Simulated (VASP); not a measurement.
# Cd3Pd (Pm-3m) in VASP: notebook

Cd3Pd is run at these levels: r2SCAN+D3(BJ); tasks: single point.

Everything below comes from runs of VASP 6.6.1. Logs are shortened: lines on timing, memory, paths and dates and some standing lists are left out, and cuts for length are marked.

## 1. The cell of the first run

Symmetry: Pm-3m, No. 221, cubic system. Conventional cell: a = 4.093 Å, b = 4.093 Å, c = 4.093 Å, α = 90.00°, β = 90.00°, γ = 90.00°. Within 3.8 Å of Cd (site symmetry 4/mmm) lie 8 Cd at 2.89 Å and 4 Pd at 2.89 Å. Within 3.8 Å of Pd (site symmetry m-3m) lie 12 Cd at 2.89 Å.

## 2. Single point, r2SCAN+D3(BJ)

The input, POSCAR:

```
Cd3Pd
1.0
    4.0931196508      0.0000000000      0.0000000000
    0.0000000000      4.0931196508      0.0000000000
    0.0000000000      0.0000000000      4.0931196508
Cd Pd
3 1
Direct
    0.0000000000      0.5000000000      0.5000000000
    0.5000000000      0.0000000000      0.5000000000
    0.5000000000      0.5000000000      0.0000000000
    0.0000000000      0.0000000000      0.0000000000
```

The input, INCAR.step1:

```
SYSTEM = Cd3Pd
PREC = Accurate ; ENCUT = 520
ISMEAR = -1 ; SIGMA = 0.1
LREAL = .FALSE. ; LASPH = .TRUE.
NELM = 60 ; NBANDS = 31
GGA = PE ; ALGO = Normal
EDIFF = 1E-4 ; LWAVE = .TRUE.
LCHARG = .FALSE.
```

The input, INCAR.step2:

```
SYSTEM = Cd3Pd
PREC = Accurate ; ENCUT = 520
EDIFF = 1E-6 ; ISMEAR = -1
SIGMA = 0.1 ; LREAL = .FALSE.
LASPH = .TRUE. ; NELM = 60
ALGO = Normal ; ISIF = 2
LWAVE = .FALSE. ; LCHARG = .FALSE.
METAGGA = R2SCAN ; LMIXTAU = .TRUE.
IVDW = 12 ; VDW_S6 = 1.0
VDW_S8 = 0.78981345 ; VDW_A1 = 0.49484001
VDW_A2 = 5.73083694 ; NBANDS = 31
ISTART = 1
```

The input, KPOINTS:

```
Automatic mesh
0
G
  6 6 6
  0 0 0
```

Potentials or basis: VASP PAW PBE potentials, release 64 (Cd, Pd).

On the command line:

```sh
> cat potpaw_PBE.64/Cd/POTCAR potpaw_PBE.64/Pd/POTCAR > POTCAR
> cp INCAR.step1 INCAR
> mpirun -np 1 vasp_std > vasp.out
> cp INCAR.step2 INCAR
> mpirun -np 1 vasp_std > vasp.out
```

OUTCAR:

```text
SYSTEM = Cd3Pd
   PREC = Accurate
   ENCUT = 520
   EDIFF = 1E-6
   ISMEAR = -1
   LREAL = .FALSE.
   LASPH = .TRUE.
   NELM = 60
   ISIF = 2
   METAGGA = R2SCAN
   IVDW = 12
   ISTART = 1
 IVDW          = 12

 ion  position               nearest neighbor table
   1  0.000  0.500  0.500-   2 2.89   3 2.89   4 2.89   3 2.89   4 2.89   2 2.89   4 2.89   4 2.89
                             2 2.89   3 2.89   3 2.89   2 2.89
   2  0.500  0.000  0.500-   1 2.89   3 2.89   4 2.89   3 2.89   4 2.89   1 2.89   3 2.89   3 2.89
                             1 2.89   4 2.89   4 2.89   1 2.89
   3  0.500  0.500  0.000-   1 2.89   2 2.89   4 2.89   1 2.89   2 2.89   2 2.89   4 2.89   2 2.89
                             1 2.89   4 2.89   1 2.89   4 2.89
   4  0.000  0.000  0.000-   1 2.89   2 2.89   3 2.89   1 2.89   2 2.89   1 2.89   3 2.89   1 2.89
                             2 2.89   3 2.89   2 2.89   3 2.89

  LATTYP: Found a simple cubic cell.
 ALAT       =     4.0931196508

  Lattice vectors:

 A1 = (   4.0931196508,   0.0000000000,   0.0000000000)
 A2 = (   0.0000000000,   4.0931196508,   0.0000000000)
 A3 = (   0.0000000000,   0.0000000000,   4.0931196508)

Analysis of symmetry for initial positions (statically):
=====================================================================
 Subroutine PRICEL returns:
 Original cell was already a primitive cell.

 Routine SETGRP: Setting up the symmetry group for a
 simple cubic supercell.

 Subroutine GETGRP returns: Found 48 space group operations
 (whereof 48 operations were pure point group operations)
 out of a pool of 48 trial point group operations.

The static configuration has the point symmetry O_h .

Analysis of symmetry for dynamics (positions and initial velocities):
=====================================================================
 Subroutine PRICEL returns:
 Original cell was already a primitive cell.

 Routine SETGRP: Setting up the symmetry group for a
 simple cubic supercell.

 Subroutine GETGRP returns: Found 48 space group operations
 (whereof 48 operations were pure point group operations)
 out of a pool of 48 trial point group operations.

The dynamic configuration has the point symmetry O_h .

 Subroutine INISYM returns: Found 48 space group operations
 (whereof 48 operations are pure point group operations),
 and found     1 'primitive' translations

----------------------------------------------------------------------------------------

                                     Primitive cell

  volume of cell :      68.5746

  direct lattice vectors                    reciprocal lattice vectors
     4.093119651  0.000000000  0.000000000     0.244312428  0.000000000  0.000000000
     0.000000000  4.093119651  0.000000000     0.000000000  0.244312428  0.000000000
     0.000000000  0.000000000  4.093119651     0.000000000  0.000000000  0.244312428

  length of vectors
     4.093119651  4.093119651  4.093119651     0.244312428  0.244312428  0.244312428

  position of ions in fractional coordinates (direct lattice)
     0.000000000  0.500000000  0.500000000
     0.500000000  0.000000000  0.500000000
     0.500000000  0.500000000  0.000000000
     0.000000000  0.000000000  0.000000000

  ion indices of the primitive-cell ions
   primitive index   ion index
                 1           1
                 2           2
                 3           3
                 4           4

----------------------------------------------------------------------------------------

 KPOINTS: Automatic mesh

Automatic generation of k-mesh.
 Grid dimensions read from file:
 generate k-points for:    6    6    6

 Generating k-lattice:

  Cartesian coordinates                     Fractional coordinates (reciprocal lattice)
     0.040718738  0.000000000  0.000000000     0.166666667  0.000000000  0.000000000
     0.000000000  0.040718738  0.000000000     0.000000000  0.166666667  0.000000000
     0.000000000  0.000000000  0.040718738     0.000000000  0.000000000  0.166666667

  Length of vectors
     0.040718738  0.040718738  0.040718738

  Shift w.r.t. Gamma in fractional coordinates (k-lattice)
     0.000000000  0.000000000  0.000000000

 Subroutine IBZKPT returns following result:
 ===========================================

 Found     20 irreducible k-points:

 Following reciprocal coordinates:
            Coordinates               Weight
  0.000000  0.000000  0.000000      1.000000
  0.166667  0.000000  0.000000      6.000000
  0.333333  0.000000  0.000000      6.000000
  0.500000  0.000000  0.000000      3.000000
  0.166667  0.166667  0.000000     12.000000
  0.333333  0.166667  0.000000     24.000000
[... 12 lines left out ...]
  0.500000  0.500000  0.333333      6.000000
  0.500000  0.500000  0.500000      1.000000
   k-points           NKPTS =     20   k-points in BZ     NKDIM =     20   number of bands    NBANDS=     31
   number of dos      NEDOS =    301   number of ions     NIONS =      4
   total plane-waves  NPLWV =  27000
   dimension x,y,z NGX =    30 NGY =   30 NGZ =   30
   dimension x,y,z NGXF=    60 NGYF=   60 NGZF=   60
   ions per type =               3   1
   NGX,Y,Z   is equivalent  to a cutoff of  12.18, 12.18, 12.18 a.u.
   NGXF,Y,Z  is equivalent  to a cutoff of  24.37, 24.37, 24.37 a.u.
 SYSTEM =  Cd3Pd
   PREC   = accura    normal or accurate (medium, high low for compatibility)
   ISTART =      1    job   : 0-new  1-cont  2-samecut
   ICHARG =      0    charge: 1-file 2-atom 10-const
   ISPIN  =      1    spin polarized calculation?
   LNONCOLLINEAR =      F non collinear calculations
   LSORBIT =      F    spin-orbit coupling
   LASPH  =      T    aspherical Exc in radial PAW
   ENCUT  =  520.0 eV  38.22 Ry    6.18 a.u.   7.61  7.61  7.61*2*pi/ulx,y,z
   NELM   =     60;   NELMIN=  2; NELMDL=  0     # of ELM steps
   EDIFF  = 0.1E-05   stopping-criterion for ELM
   LREAL  =      F    real-space projection
   EDIFFG = 0.1E-04   stopping-criterion for IOM
   NSW    =      0    number of steps for IOM
   IBRION =     -1    ionic relax: 0-MD 1-quasi-New 2-CG
   NFREE  =      0    steps in history (QN), initial steepest desc. (CG)
   ISIF   =      2    stress and relaxation
   ISYM   =      2    0-nonsym 1-usesym 2-fastsym
   POTIM  = 0.5000    time-step for ionic-motion
   TEBEG  =    0.0;   TEEND  =   0.0 temperature during run
   PSTRESS=    0.0 pullay stress
   NELECT =      46.0000    total number of electrons
   NUPDOWN=      -1.0000    fix difference up-down
   EMIN   =  10.00;   EMAX   =-10.00  energy-range for DOS
   EFERMI =   0.00;   METHOD = LEGACY
   ISMEAR =    -1;   SIGMA  =   0.10  broadening in eV -4-tet -1-fermi 0-gaus
   EFERMI_NEDOS =   21; number of points for ismear=-14 and -15
   IALGO  =     38    algorithm
   IMIX   =      4    mixing-type and parameters
     AMIX     =   0.40;   BMIX     =  1.00
     AMIX_MAG =   1.60;   BMIX_MAG =  1.00
  volume/ion in A,a.u.               =      17.14       115.69
  Fermi-wavevector in a.u.,A,eV,Ry     =   1.433088  2.708145 27.942864  2.053743
  Thomas-Fermi vector in A             =   2.552645
   LORBIT       =      0    0 simple, 1 ext, 2 COOP (PROOUT), +10 PAW based schemes
   METAGGA = R2SCAN    functional components
   LHFCALC =     F    Hartree Fock is set to
   AEXX    =    0.0000 exact exchange contribution
   IVDW    =    12    specifies the selected vdW correction
   LEPSILON=     F    determine dielectric tensor
   LRPA    =     F    only Hartree local field effects (RPA)
 non-spin polarized calculation
  energy-cutoff  :      520.00
  volume of cell :       68.57
 maximum number of plane-waves:      1865
   NGX = 15   NGY = 15   NGZ = 15

 number of electron      45.9999989 magnetization

 Free energy of the ion-electron system (eV)
  ---------------------------------------------------
  ext. energy  EPLUGINS =         0.00000000
  ---------------------------------------------------
  free energy    TOTEN  =       -84.05829905 eV

  energy without entropy =      -84.03444606  energy(sigma->0) =      -84.04637256

 E-fermi :   5.4774     XC(G=0): -13.2378

 val. band max:        5.1614360163   @ k =   0.5000   0.3333   0.1667
 cond. band min:       5.5865961174   @ k =   0.3333   0.1667   0.0000
 fundamental gap:      0.4251601012
 Fermi energy:         5.4774090857

 k-point     1 :       0.0000    0.0000    0.0000
  band No.  band energies     occupation
      1      -5.7334      2.00000
      2      -5.3676      2.00000
      3      -5.3676      2.00000
      4      -5.3676      2.00000
      5      -4.9820      2.00000
      6      -4.9820      2.00000
[... 23 lines left out ...]
     30      14.2881      0.00000
     31      15.3032      0.00000

 k-point     2 :       0.1667    0.0000    0.0000
  band No.  band energies     occupation
      1      -5.6081      2.00000
      2      -5.3253      2.00000
      3      -5.2590      2.00000
      4      -5.2590      2.00000
      5      -4.9309      2.00000
      6      -4.8664      2.00000
[... 23 lines left out ...]
     30      13.6002      0.00000
     31      14.1866      0.00000

 k-point     3 :       0.3333    0.0000    0.0000
  band No.  band energies     occupation
      1      -5.3092      2.00000
      2      -5.2296      2.00000
      3      -4.9481      2.00000
      4      -4.9481      2.00000
      5      -4.8247      2.00000
      6      -4.5786      2.00000
[... 23 lines left out ...]
     30      12.6599      0.00000
     31      15.8282      0.00000

 k-point     4 :       0.5000    0.0000    0.0000
  band No.  band energies     occupation
      1      -5.1738      2.00000
      2      -5.1100      2.00000
      3      -4.7445      2.00000
      4      -4.5819      2.00000
      5      -4.5819      2.00000
      6      -4.3679      2.00000
[... 499 lines left out ...]
     30      18.0709      0.00000
     31      18.4910      0.00000

 k-point    19 :       0.5000    0.5000    0.3333
  band No.  band energies     occupation
      1      -5.1377      2.00000
      2      -5.1359      2.00000
      3      -5.1359      2.00000
      4      -5.1130      2.00000
      5      -4.5452      2.00000
      6      -4.5452      2.00000
[... 23 lines left out ...]
     30      19.2542      0.00000
     31      19.2542      0.00000

 k-point    20 :       0.5000    0.5000    0.5000
  band No.  band energies     occupation
      1      -5.2269      2.00000
      2      -5.2269      2.00000
      3      -5.2269      2.00000
      4      -5.2130      2.00000
      5      -4.5490      2.00000
      6      -4.5490      2.00000
[... 23 lines left out ...]
     30      20.4939      0.00000
     31      20.4939      0.00000

------------------------ aborting loop because EDIFF is reached ----------------------------------------

 Edisp (eV)   -1.06868

 E8    (eV) :    -0.3748

  FORCE on cell =-STRESS in cart. coord.  units (eV):
  Direction    XX          YY          ZZ          XY          YZ          ZX
  --------------------------------------------------------------------------------------
  -------------------------------------------------------------------------------------
  Total       3.31708     3.31708     3.31708    -0.00000    -0.00000     0.00000
  in kB      77.50033    77.50033    77.50033    -0.00000    -0.00000     0.00000
  external pressure =       77.50 kB  Pullay stress =        0.00 kB

 VOLUME and BASIS-vectors are now :
 -----------------------------------------------------------------------------
  energy-cutoff  :      520.00
  volume of cell :       68.57
      direct lattice vectors                 reciprocal lattice vectors
     4.093119651  0.000000000  0.000000000     0.244312428  0.000000000  0.000000000
     0.000000000  4.093119651  0.000000000     0.000000000  0.244312428  0.000000000
     0.000000000  0.000000000  4.093119651     0.000000000  0.000000000  0.244312428

 POSITION                                       TOTAL-FORCE (eV/Angst)
 -----------------------------------------------------------------------------------
      0.00000      2.04656      2.04656         0.000000      0.000000      0.000000
      2.04656      0.00000      2.04656         0.000000      0.000000      0.000000
      2.04656      2.04656      0.00000         0.000000      0.000000      0.000000
      0.00000      0.00000      0.00000         0.000000      0.000000      0.000000
 -----------------------------------------------------------------------------------
    total drift:                                0.000000      0.000000     -0.000000

  FREE ENERGIE OF THE ION-ELECTRON SYSTEM (eV)
  ---------------------------------------------------
  free  energy   TOTEN  =       -85.1269790975 eV

  energy  without entropy=      -85.1031261137  energy(sigma->0) =      -85.11505261
```

Wall time 4.5 min (1 thread of AMD EPYC 7R13, shared host); peak memory 0.17 GiB.

What came out:

| Item | Value |
| --- | --- |
| Free energy | -85.1270 eV |
| Pressure | 7.8 GPa |
| Band gap on the k mesh | zero (bands 23 and 24 overlap by 5.89 eV) |
| Dispersion energy per atom | -0.267 eV |

Caveat: three body term missing; the cell stands under pressure; the PAW data sets were made with another functional, which shifts forces and pressure a little.

## 3. Single point, r2SCAN+D3(BJ)

This run uses another cell than the first one, of 17.64 Å³/atom.

The input, POSCAR:

```
Cd3Pd
1.0
    4.1322906400      0.0000000000      0.0000000000
    0.0000000000      4.1322906400      0.0000000000
    0.0000000000      0.0000000000      4.1322906400
Cd Pd
3 1
Direct
    0.0000000000      0.5000000000      0.5000000000
    0.5000000000      0.0000000000      0.5000000000
    0.5000000000      0.5000000000      0.0000000000
    0.0000000000      0.0000000000      0.0000000000
```

The input, INCAR.step1:

```
SYSTEM = Cd3Pd
  PREC = Accurate
  ENCUT = 520
  ISMEAR = -1
  SIGMA = 0.1
  LREAL = .FALSE.
  LASPH = .TRUE.
  NELM = 80
  NBANDS = 31
  GGA = PE
  ALGO = Normal
  EDIFF = 1E-4
  LWAVE = .TRUE.
  LCHARG = .FALSE.
```

The input, INCAR.step2:

```
SYSTEM = Cd3Pd
  PREC = Accurate
  ENCUT = 520
  EDIFF = 1E-6
  ISMEAR = -1
  SIGMA = 0.1
  LREAL = .FALSE.
  LASPH = .TRUE.
  NELM = 80
  ALGO = Normal
  ISIF = 2
  LWAVE = .FALSE.
  LCHARG = .FALSE.
  METAGGA = R2SCAN
  LMIXTAU = .TRUE.
  IVDW = 12
  VDW_S6 = 1.0
  VDW_S8 = 0.78981345
  VDW_A1 = 0.49484001
  VDW_A2 = 5.73083694
  NBANDS = 31
  ISTART = 1
```

The input, KPOINTS:

```
regular mesh
0
G
  6 6 6
  0 0 0
```

Potentials or basis: VASP PAW PBE potentials, release 64 (Cd, Pd).

On the command line:

```sh
> cat potpaw_PBE.64/Cd/POTCAR potpaw_PBE.64/Pd/POTCAR > POTCAR
> cp INCAR.step1 INCAR
> mpirun -np 1 vasp_std > vasp.out
> cp INCAR.step2 INCAR
> mpirun -np 1 vasp_std > vasp.out
```

Wall time 4.4 min (1 thread of AMD EPYC 7R13, shared host); peak memory 0.18 GiB.

Results (log left out):

| Item | Value |
| --- | --- |
| Free energy | -85.1988 eV |
| Pressure | 3.9 GPa |
| Band gap on the k mesh | zero (bands 23 and 24 overlap by 5.70 eV) |
| Dispersion energy per atom | -0.259 eV |

Levels at points of the mesh, in eV from the Fermi level:
```csv
k point,band 20,band 21,band 22,band 23,band 24,band 25,band 26,band 27
"(0.00, 0.00, 0.00)",-2.44,-2.44,-0.35,-0.35,-0.35,4.20,4.20,4.55
"(0.50, 0.00, 0.00)",-3.27,-2.53,-2.48,3.73,3.73,3.94,3.94,3.95
"(0.50, 0.50, 0.00)",-3.15,-3.15,-2.62,-1.43,-1.26,5.89,6.74,7.02
"(0.50, 0.50, 0.50)",-2.42,-2.42,-1.97,-1.97,-1.97,1.20,1.20,1.20
```

Caveat: three body term missing; the cell stands under pressure; the PAW data sets were made with another functional, which shifts forces and pressure a little.

(Part 1 of 2 ends here.)

The gap in the log of VASP goes by the Fermi energy; the results here count the filled bands.